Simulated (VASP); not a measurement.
# Co2Ge (P6_3/mmc) in VASP: notebook

The runs below take Co2Ge through single point, with PBEsol.

Program: VASP 6.6.1. These are calculated values, not measurements. Logs are shortened: lines on timing, memory, paths and dates and some standing lists are left out, and cuts for length are marked.

## 1. The cell of the first run

The structure is hexagonal, space group P6_3/mmc (No. 194). The conventional cell has a = 3.925 Å, b = 3.925 Å, c = 5.015 Å, α = 90.00°, β = 90.00°, γ = 120.00°. Within 3.0 Å of Ge (site symmetry -6m2) lie 11 Co at 2.27 to 2.59 Å. Co (site symmetry -6m2) has 5 Ge at 2.27 to 2.51 Å and 6 Co at 2.59 Å within 3.0 Å. Within 3.3 Å of Co (site symmetry -3m) lie 8 Co at 2.51 to 2.59 Å and 6 Ge at 2.59 Å.

## 2. Single point, PBEsol, collinear spin, ferromagnetic start

The input, INCAR:

```
SYSTEM = Co2Ge
  ALGO = Normal
  EDIFF = 1E-6
  ENCUT = 600
  GGA = PS
  GGA_COMPAT = .False.
  ISIF = 2
  ISMEAR = -1
  ISPIN = 2
  LASPH = .True.
  LCHARG = .False.
  LMAXMIX = 4
  LORBIT = 11
  LREAL = .False.
  LWAVE = .False.
  MAGMOM = 0 0 2 2 2 2
  NBANDS = 45
  NELM = 200
  PREC = Accurate
  SIGMA = 0.05
```

The input, KPOINTS:

```
k-points
0
Gamma
  7 7 5
  0 0 0
```

The input, POSCAR:

```
Co2Ge
1.0
    3.9251743027      0.0000000000      0.0000000000
   -1.9625871514      3.3993006604      0.0000000000
    0.0000000000      0.0000000000      5.0150490000
Ge Co
2 4
Direct
    0.6666666667      0.3333333333      0.7500000000
    0.3333333333      0.6666666667      0.2500000000
    0.3333333333      0.6666666667      0.7500000000
    0.0000000000      0.0000000000      0.0000000000
    0.0000000000      0.0000000000      0.5000000000
    0.6666666667      0.3333333333      0.2500000000
```

Potentials or basis: VASP PAW PBE potentials, release 64 (Ge_d, Co).

Started as:

```
cat potpaw_PBE.64/Ge_d/POTCAR potpaw_PBE.64/Co/POTCAR > POTCAR
mpirun -np 1 vasp_std > vasp.out
```

OUTCAR:

```text
SYSTEM = Co2Ge
   EDIFF = 1E-6
   ENCUT = 600
   GGA = PS
   ISIF = 2
   ISMEAR = -1
   ISPIN = 2
   LASPH = .True.
   LORBIT = 11
   LREAL = .False.
   NELM = 200
   PREC = Accurate

 ion  position               nearest neighbor table
   1  0.667  0.333  0.750-   3 2.27   3 2.27   3 2.27   6 2.51   6 2.51   5 2.59   4 2.59   4 2.59
                             5 2.59   4 2.59   5 2.59
   2  0.333  0.667  0.250-   6 2.27   6 2.27   6 2.27   3 2.51   3 2.51   5 2.59   4 2.59   5 2.59
                             4 2.59   5 2.59   4 2.59
   3  0.333  0.667  0.750-   1 2.27   1 2.27   1 2.27   2 2.51   2 2.51   4 2.59   5 2.59   5 2.59
                             4 2.59   5 2.59   4 2.59
   4  0.000  0.000  0.000-   5 2.51   5 2.51   3 2.59   1 2.59   6 2.59   2 2.59   1 2.59   6 2.59
                             2 2.59   3 2.59   1 2.59   6 2.59   2 2.59   3 2.59
   5  0.000  0.000  0.500-   4 2.51   4 2.51   3 2.59   1 2.59   6 2.59   2 2.59   1 2.59   6 2.59
                             2 2.59   3 2.59   1 2.59   6 2.59   2 2.59   3 2.59
   6  0.667  0.333  0.250-   2 2.27   2 2.27   2 2.27   1 2.51   1 2.51   4 2.59   5 2.59   4 2.59
                             5 2.59   4 2.59   5 2.59

  LATTYP: Found a hexagonal cell.
 ALAT       =     3.9251743027
 C/A-ratio  =     1.2776627516

  Lattice vectors:

 A1 = (   3.9251743027,   0.0000000000,   0.0000000000)
 A2 = (  -1.9625871514,   3.3993006604,   0.0000000000)
 A3 = (   0.0000000000,   0.0000000000,   5.0150490000)

Analysis of symmetry for initial positions (statically):
=====================================================================
 Subroutine PRICEL returns:
 Original cell was already a primitive cell.

 Routine SETGRP: Setting up the symmetry group for a
 hexagonal supercell.

 Subroutine GETGRP returns: Found 24 space group operations
 (whereof 12 operations were pure point group operations)
 out of a pool of 24 trial point group operations.

The static configuration has the point symmetry D_3d.
 The point group associated with its full space group is D_6h.

Analysis of symmetry for dynamics (positions and initial velocities):
=====================================================================
 Subroutine PRICEL returns:
 Original cell was already a primitive cell.

 Routine SETGRP: Setting up the symmetry group for a
 hexagonal supercell.

 Subroutine GETGRP returns: Found 24 space group operations
 (whereof 12 operations were pure point group operations)
 out of a pool of 24 trial point group operations.

The dynamic configuration has the point symmetry D_3d.
 The point group associated with its full space group is D_6h.

Analysis of structural, dynamic, and magnetic symmetry:
=====================================================================
 Subroutine PRICEL returns:
 Original cell was already a primitive cell.

[... 159 lines left out ...]
  ext. energy  EPLUGINS =         0.00000000
  ---------------------------------------------------
  free energy    TOTEN  =       -41.82347294 eV

  energy without entropy =      -41.77216464  energy(sigma->0) =      -41.79781879

 E-fermi :  10.7301     XC(G=0): -13.7252

 val. band max:       10.6592973154   @ k =   0.2857   0.2857   0.4000
 cond. band min:      10.7351933484   @ k =   0.2857   0.0000   0.0000
 fundamental gap:      0.0758960329
 Fermi energy:        10.7300551913

 spin component 1

 k-point     1 :       0.0000    0.0000    0.0000
  band No.  band energies     occupation
      1     -13.6136      1.00000
      2     -13.6062      1.00000
      3     -13.5827      1.00000
      4     -13.5827      1.00000
      5     -13.5449      1.00000
      6     -13.5449      1.00000
[... 1117 lines left out ...]
     43      19.6702      0.00000
     44      20.9323      0.00000
 Fermi energy:        10.7300551913

 spin component 2

 k-point     1 :       0.0000    0.0000    0.0000
  band No.  band energies     occupation
      1     -13.6136      1.00000
      2     -13.6062      1.00000
      3     -13.5827      1.00000
      4     -13.5827      1.00000
      5     -13.5449      1.00000
      6     -13.5449      1.00000
[... 1117 lines left out ...]
     43      19.6701      0.00000
     44      20.9322      0.00000
 [bands above 44 left out]

------------------------ aborting loop because EDIFF is reached ----------------------------------------

  FORCE on cell =-STRESS in cart. coord.  units (eV):
  Direction    XX          YY          ZZ          XY          YZ          ZX
  --------------------------------------------------------------------------------------
  -------------------------------------------------------------------------------------
  Total        0.7709040      0.7709040     -2.2428147     -0.0000000      0.0000000      0.0000000
  in kB       18.4581081     18.4581081    -53.7007405     -0.0000000      0.0000000      0.0000000
  external PRESSURE =      -5.5948415 kB  Pullay stress =       0.0000000 kB

 VOLUME and BASIS-vectors are now :
 -----------------------------------------------------------------------------
  energy-cutoff  :      600.00
  volume of cell :       66.92
      direct lattice vectors                 reciprocal lattice vectors
     3.925174303  0.000000000  0.000000000     0.254765756  0.147089078  0.000000000
    -1.962587151  3.399300660  0.000000000     0.000000000  0.294178156  0.000000000
     0.000000000  0.000000000  5.015049000     0.000000000  0.000000000  0.199399846

 POSITION                                       TOTAL-FORCE (eV/Angst)
 -----------------------------------------------------------------------------------
      1.96259      1.13310      3.76129        -0.000000      0.000000      0.000000
     -0.00000      2.26620      1.25376         0.000000     -0.000000      0.000000
     -0.00000      2.26620      3.76129        -0.000000      0.000000      0.000000
      0.00000      0.00000      0.00000        -0.000000      0.000000      0.000000
      0.00000      0.00000      2.50752        -0.000000      0.000000      0.000000
      1.96259      1.13310      1.25376         0.000000      0.000000      0.000000
 -----------------------------------------------------------------------------------
    total drift:                               -0.000000      0.000000     -0.000000

  FREE ENERGIE OF THE ION-ELECTRON SYSTEM (eV)
  ---------------------------------------------------
  free  energy   TOTEN  =       -41.8234729389 eV

  energy  without entropy=      -41.7721646433  energy(sigma->0) =      -41.79781879

 total charge

# of ion       s       p       d       tot
------------------------------------------
    1        1.091   1.334  10.160  12.585
    2        1.091   1.334  10.160  12.585
    3        0.458   0.552   7.558   8.568
    4        0.398   0.498   7.422   8.318
    5        0.398   0.498   7.422   8.318
    6        0.458   0.552   7.558   8.568
--------------------------------------------------
tot          3.895   4.768  50.280  58.943

 magnetization (x)

# of ion       s       p       d       tot
------------------------------------------
    1        0.000   0.000   0.000   0.000
    2        0.000   0.000   0.000   0.000
    3       -0.000  -0.000  -0.000  -0.000
    4        0.000   0.000  -0.000  -0.000
    5        0.000   0.000  -0.000  -0.000
    6       -0.000  -0.000  -0.000  -0.000
--------------------------------------------------
tot          0.000   0.000  -0.001  -0.001
```

OSZICAR:

```text
N       E                     dE             d eps       ncg     rms          rms(c)
DAV:   1     0.604203587231E+03    0.60420E+03   -0.29248E+04  5196   0.378E+03
DAV:   2     0.624869387947E+02   -0.54172E+03   -0.50258E+03  4320   0.712E+02
[... 14 lines left out ...]
DAV:  17    -0.418232963793E+02   -0.38321E-03   -0.85357E-04  5195   0.257E-01    0.677E-02
DAV:  18    -0.418234432360E+02   -0.14686E-03   -0.53524E-04  5116   0.252E-01    0.423E-02
DAV:  19    -0.418234672382E+02   -0.24002E-04   -0.12822E-04  4570   0.125E-01    0.315E-02
DAV:  20    -0.418234719011E+02   -0.46629E-05   -0.31832E-05  4634   0.588E-02    0.185E-02
DAV:  21    -0.418234731297E+02   -0.12286E-05   -0.60479E-06  5035   0.328E-02    0.881E-03
DAV:  22    -0.418234729389E+02    0.19079E-06   -0.15670E-06  2934   0.139E-02
   1 F= -.41823473E+02 E0= -.41797819E+02  d E =-.513083E-01  mag=     0.0001
```

It took 6.5 min on 1 thread of AMD EPYC 9755, shared host; peak memory 0.27 GiB.

Results:

* Free energy: -41.8235 eV
* Pressure: -0.6 GPa
* Band gap on the k mesh: zero (filled and empty bands overlap)
* Net moment: 0.00 μB per cell
* Valence electrons inside the program's atomic spheres: Ge 12.59; Co 8.57, 8.32 (each value once)

Stress tensor (GPa, compression positive):
```
 1.85  0.00  0.00
 0.00  1.85  0.00
 0.00  0.00 -5.37
```

Levels at points of the mesh, in eV from the Fermi level:
Spin up:
| k point | band 30 | band 31 | band 32 | band 33 | band 34 | band 35 |
| --- | --- | --- | --- | --- | --- | --- |
| (0.00, 0.00, 0.00) | -0.16 | 0.33 | 0.33 | 0.94 | 3.18 | 3.63 |
Spin down:
| k point | band 28 | band 29 | band 30 | band 31 | band 32 | band 33 | band 34 | band 35 | band 36 | band 37 |
| --- | --- | --- | --- | --- | --- | --- | --- | --- | --- | --- |
| (0.00, 0.00, 0.00) | -0.34 | -0.34 | -0.16 | 0.33 | 0.33 | 0.94 | 3.18 | 3.63 | 3.86 | 3.86 |

Caveat: the stress differs along the axes, from -5 to 2 GPa; the moments typed at the start vanished in this run; the PAW data sets were made with another functional, which shifts forces and pressure a little.

## 3. Single point, PBEsol, collinear spin, ferromagnetic start

This run uses another cell than the first one, of 11.38 Å³/atom.

The input, INCAR:

```
SYSTEM = Co2Ge
PREC = Accurate
ENCUT = 600
EDIFF = 1E-6
ISMEAR = -1
SIGMA = 0.05
LREAL = .FALSE.
LASPH = .TRUE.
NELM = 200
ALGO = Normal
ISIF = 2
LWAVE = .FALSE.
LCHARG = .FALSE.
ISPIN = 2
MAGMOM = 0 0 2 2 2 2
LORBIT = 11
LMAXMIX = 4
GGA = PS
NBANDS = 45
GGA_COMPAT = .FALSE.
```

The input, KPOINTS:

```
regular mesh
0
G
  7 7 5
  0 0 0
```

Edit POSCAR of step 2 so:

```diff
@@ -2,4 +2,4 @@
 1.0
-    3.9251743027      0.0000000000      0.0000000000
-   -1.9625871514      3.3993006604      0.0000000000
+    3.9652271017      0.0000000000      0.0000000000
+   -1.9826135509      3.4339874019      0.0000000000
     0.0000000000      0.0000000000      5.0150490000
```

Potentials or basis: VASP PAW PBE potentials, release 64 (Ge_d, Co).

Started as:

```
cat potpaw_PBE.64/Ge_d/POTCAR potpaw_PBE.64/Co/POTCAR > POTCAR
mpirun -np 1 vasp_std > vasp.out
```

Run time: 7.2 min. Hardware: 1 thread of AMD EPYC 9755, shared host; peak memory 0.27 GiB.

The run converged. Its results:

```
Free energy                                           : -41.8133 eV
Pressure                                              : -5.3 GPa
Band gap on the k mesh                                : zero (filled and empty bands overlap)
Net moment                                            : 0.00 μB per cell
Valence electrons inside the program's atomic spheres : Ge 12.55; Co 8.52, 8.28 (each value once)
```

Stress tensor (GPa, compression positive):
```
-4.24  0.00  0.00
 0.00 -4.24  0.00
 0.00  0.00 -7.30
```

Levels at points of the mesh, in eV from the Fermi level:
Spin up:
```tsv
k point	band 30	band 31	band 32	band 33	band 34	band 35
(0.00, 0.00, 0.00)	-0.16	0.31	0.31	0.94	2.98	3.55
```
Spin down:
```tsv
k point	band 30	band 31	band 32	band 33	band 34	band 35
(0.00, 0.00, 0.00)	-0.16	0.31	0.31	0.94	2.98	3.55
```

Caveat: the cell stands under tension; the moments typed at the start vanished in this run; the PAW data sets were made with another functional, which shifts forces and pressure a little.

## 4. Single point, PBEsol, collinear spin, ferromagnetic start

This run uses another cell than the first one, of 11.61 Å³/atom.

The input, INCAR:

```
SYSTEM = Co2Ge
PREC     = Accurate       ! precision mode
ENCUT    = 600            ! plane-wave cutoff, eV
EDIFF    = 1E-6           ! SCF threshold, eV
ISMEAR   = -1             ! smearing method
SIGMA    = 0.05           ! smearing width, eV
LREAL    = .False.        ! projectors in reciprocal space
LASPH    = .True.         ! aspherical terms in the spheres
NELM     = 200            ! most SCF steps
ALGO     = Normal         ! electronic algorithm
ISIF     = 2              ! what is computed and relaxed
LWAVE    = .False.        ! write WAVECAR
LCHARG   = .True.         ! write CHGCAR
ISPIN    = 2              ! spin polarisation
MAGMOM   = 0 0 2 2 2 2    ! initial moments
LORBIT   = 11             ! projections on sites
LMAXMIX  = 4              ! l up to which the mixer works
GGA      = PS             ! functional
LELF     = .True.         ! ELF
LVHAR    = .True.       
NBANDS   = 45             ! bands
GGA_COMPAT= .False.
```

The input, KPOINTS:

```
regular mesh
0
Gamma
  7 7 5
  0 0 0
```

Edit POSCAR of step 3 so:

```diff
@@ -2,4 +2,4 @@
 1.0
-    3.9652271017      0.0000000000      0.0000000000
-   -1.9826135509      3.4339874019      0.0000000000
+    4.0052799007      0.0000000000      0.0000000000
+   -2.0026399504      3.4686741433      0.0000000000
     0.0000000000      0.0000000000      5.0150490000
```

Started as:

```
cat potpaw_PBE.64/Ge_d/POTCAR potpaw_PBE.64/Co/POTCAR > POTCAR
mpirun -np 1 vasp_std > vasp.out
```

It took 8.8 min on 1 thread of AMD EPYC 9755, shared host; peak memory 0.28 GiB.

It converged, with:

```
Free energy                                           : -41.7533 eV
Pressure                                              : -9.4 GPa
Band gap on the k mesh                                : zero (filled and empty bands overlap)
Net moment                                            : 0.00 μB per cell
Valence electrons inside the program's atomic spheres : Ge 12.51; Co 8.47, 8.24 (each value once)
```

Stress tensor (GPa, compression positive):
```
-9.56  0.00  0.00
 0.00 -9.56  0.00
 0.00  0.00 -8.97
```

Levels at points of the mesh, in eV from the Fermi level:
Spin up:
```csv
k point,band 28,band 29,band 30,band 31,band 32,band 33,band 34,band 35,band 36,band 37
"(0.00, 0.00, 0.00)",-0.35,-0.35,-0.15,0.29,0.29,0.95,2.80,3.46,3.58,3.58
```
Spin down:
| k point | band 28 | band 29 | band 30 | band 31 | band 32 | band 33 | band 34 | band 35 | band 36 | band 37 |
| --- | --- | --- | --- | --- | --- | --- | --- | --- | --- | --- |
| (0.00, 0.00, 0.00) | -0.35 | -0.35 | -0.15 | 0.29 | 0.29 | 0.95 | 2.80 | 3.46 | 3.58 | 3.58 |

Caveat: the cell stands under tension; the moments typed at the start vanished in this run; the PAW data sets were made with another functional, which shifts forces and pressure a little.

## 5. Single point, PBEsol, collinear spin, ferromagnetic start

This run uses another cell than the first one, of 11.61 Å³/atom.

The input, INCAR:

```
SYSTEM = Co2Ge
PREC = Accurate
ENCUT = 600
EDIFF = 1E-6
ISMEAR = -1
SIGMA = 0.05
LREAL = .False.
LASPH = .True.
NELM = 200
ALGO = Normal
ISIF = 2
LWAVE = .False.
LCHARG = .False.
ISPIN = 2
MAGMOM = 0 0 4 4 4 4
LORBIT = 11
NUPDOWN = 16.0
LMAXMIX = 4
GGA = PS
NBANDS = 45
GGA_COMPAT = .False.
```

KPOINTS is that of step 4.

POSCAR is that of step 4.

Started as:

```
cat potpaw_PBE.64/Ge_d/POTCAR potpaw_PBE.64/Co/POTCAR > POTCAR
mpirun -np 1 vasp_std > vasp.out
```

Wall time 2.9 min (1 thread of Oxide Virtual Turin-like, shared host); peak memory 0.27 GiB.

Results (log left out):

```
Free energy                                           : -21.6476 eV
Pressure                                              : 65.1 GPa
Net moment                                            : 16.00 μB per cell
Site moments                                          : Ge +0.87; Co +3.23, +3.22 (each value once) μB
Valence electrons inside the program's atomic spheres : Ge 12.79; Co 8.21, 8.02 (each value once)
```

Stress tensor (GPa, compression positive):
```
71.23  0.00  0.00
 0.00 71.23  0.00
 0.00  0.00 52.85
```

Caveat: the stress differs along the axes, from 53 to 71 GPa; the PAW data sets were made with another functional, which shifts forces and pressure a little; the total moment is fixed, so each spin has its own Fermi level and the state may be an excited one.

The gap in the log of VASP goes by the Fermi energy; the results here count the filled bands.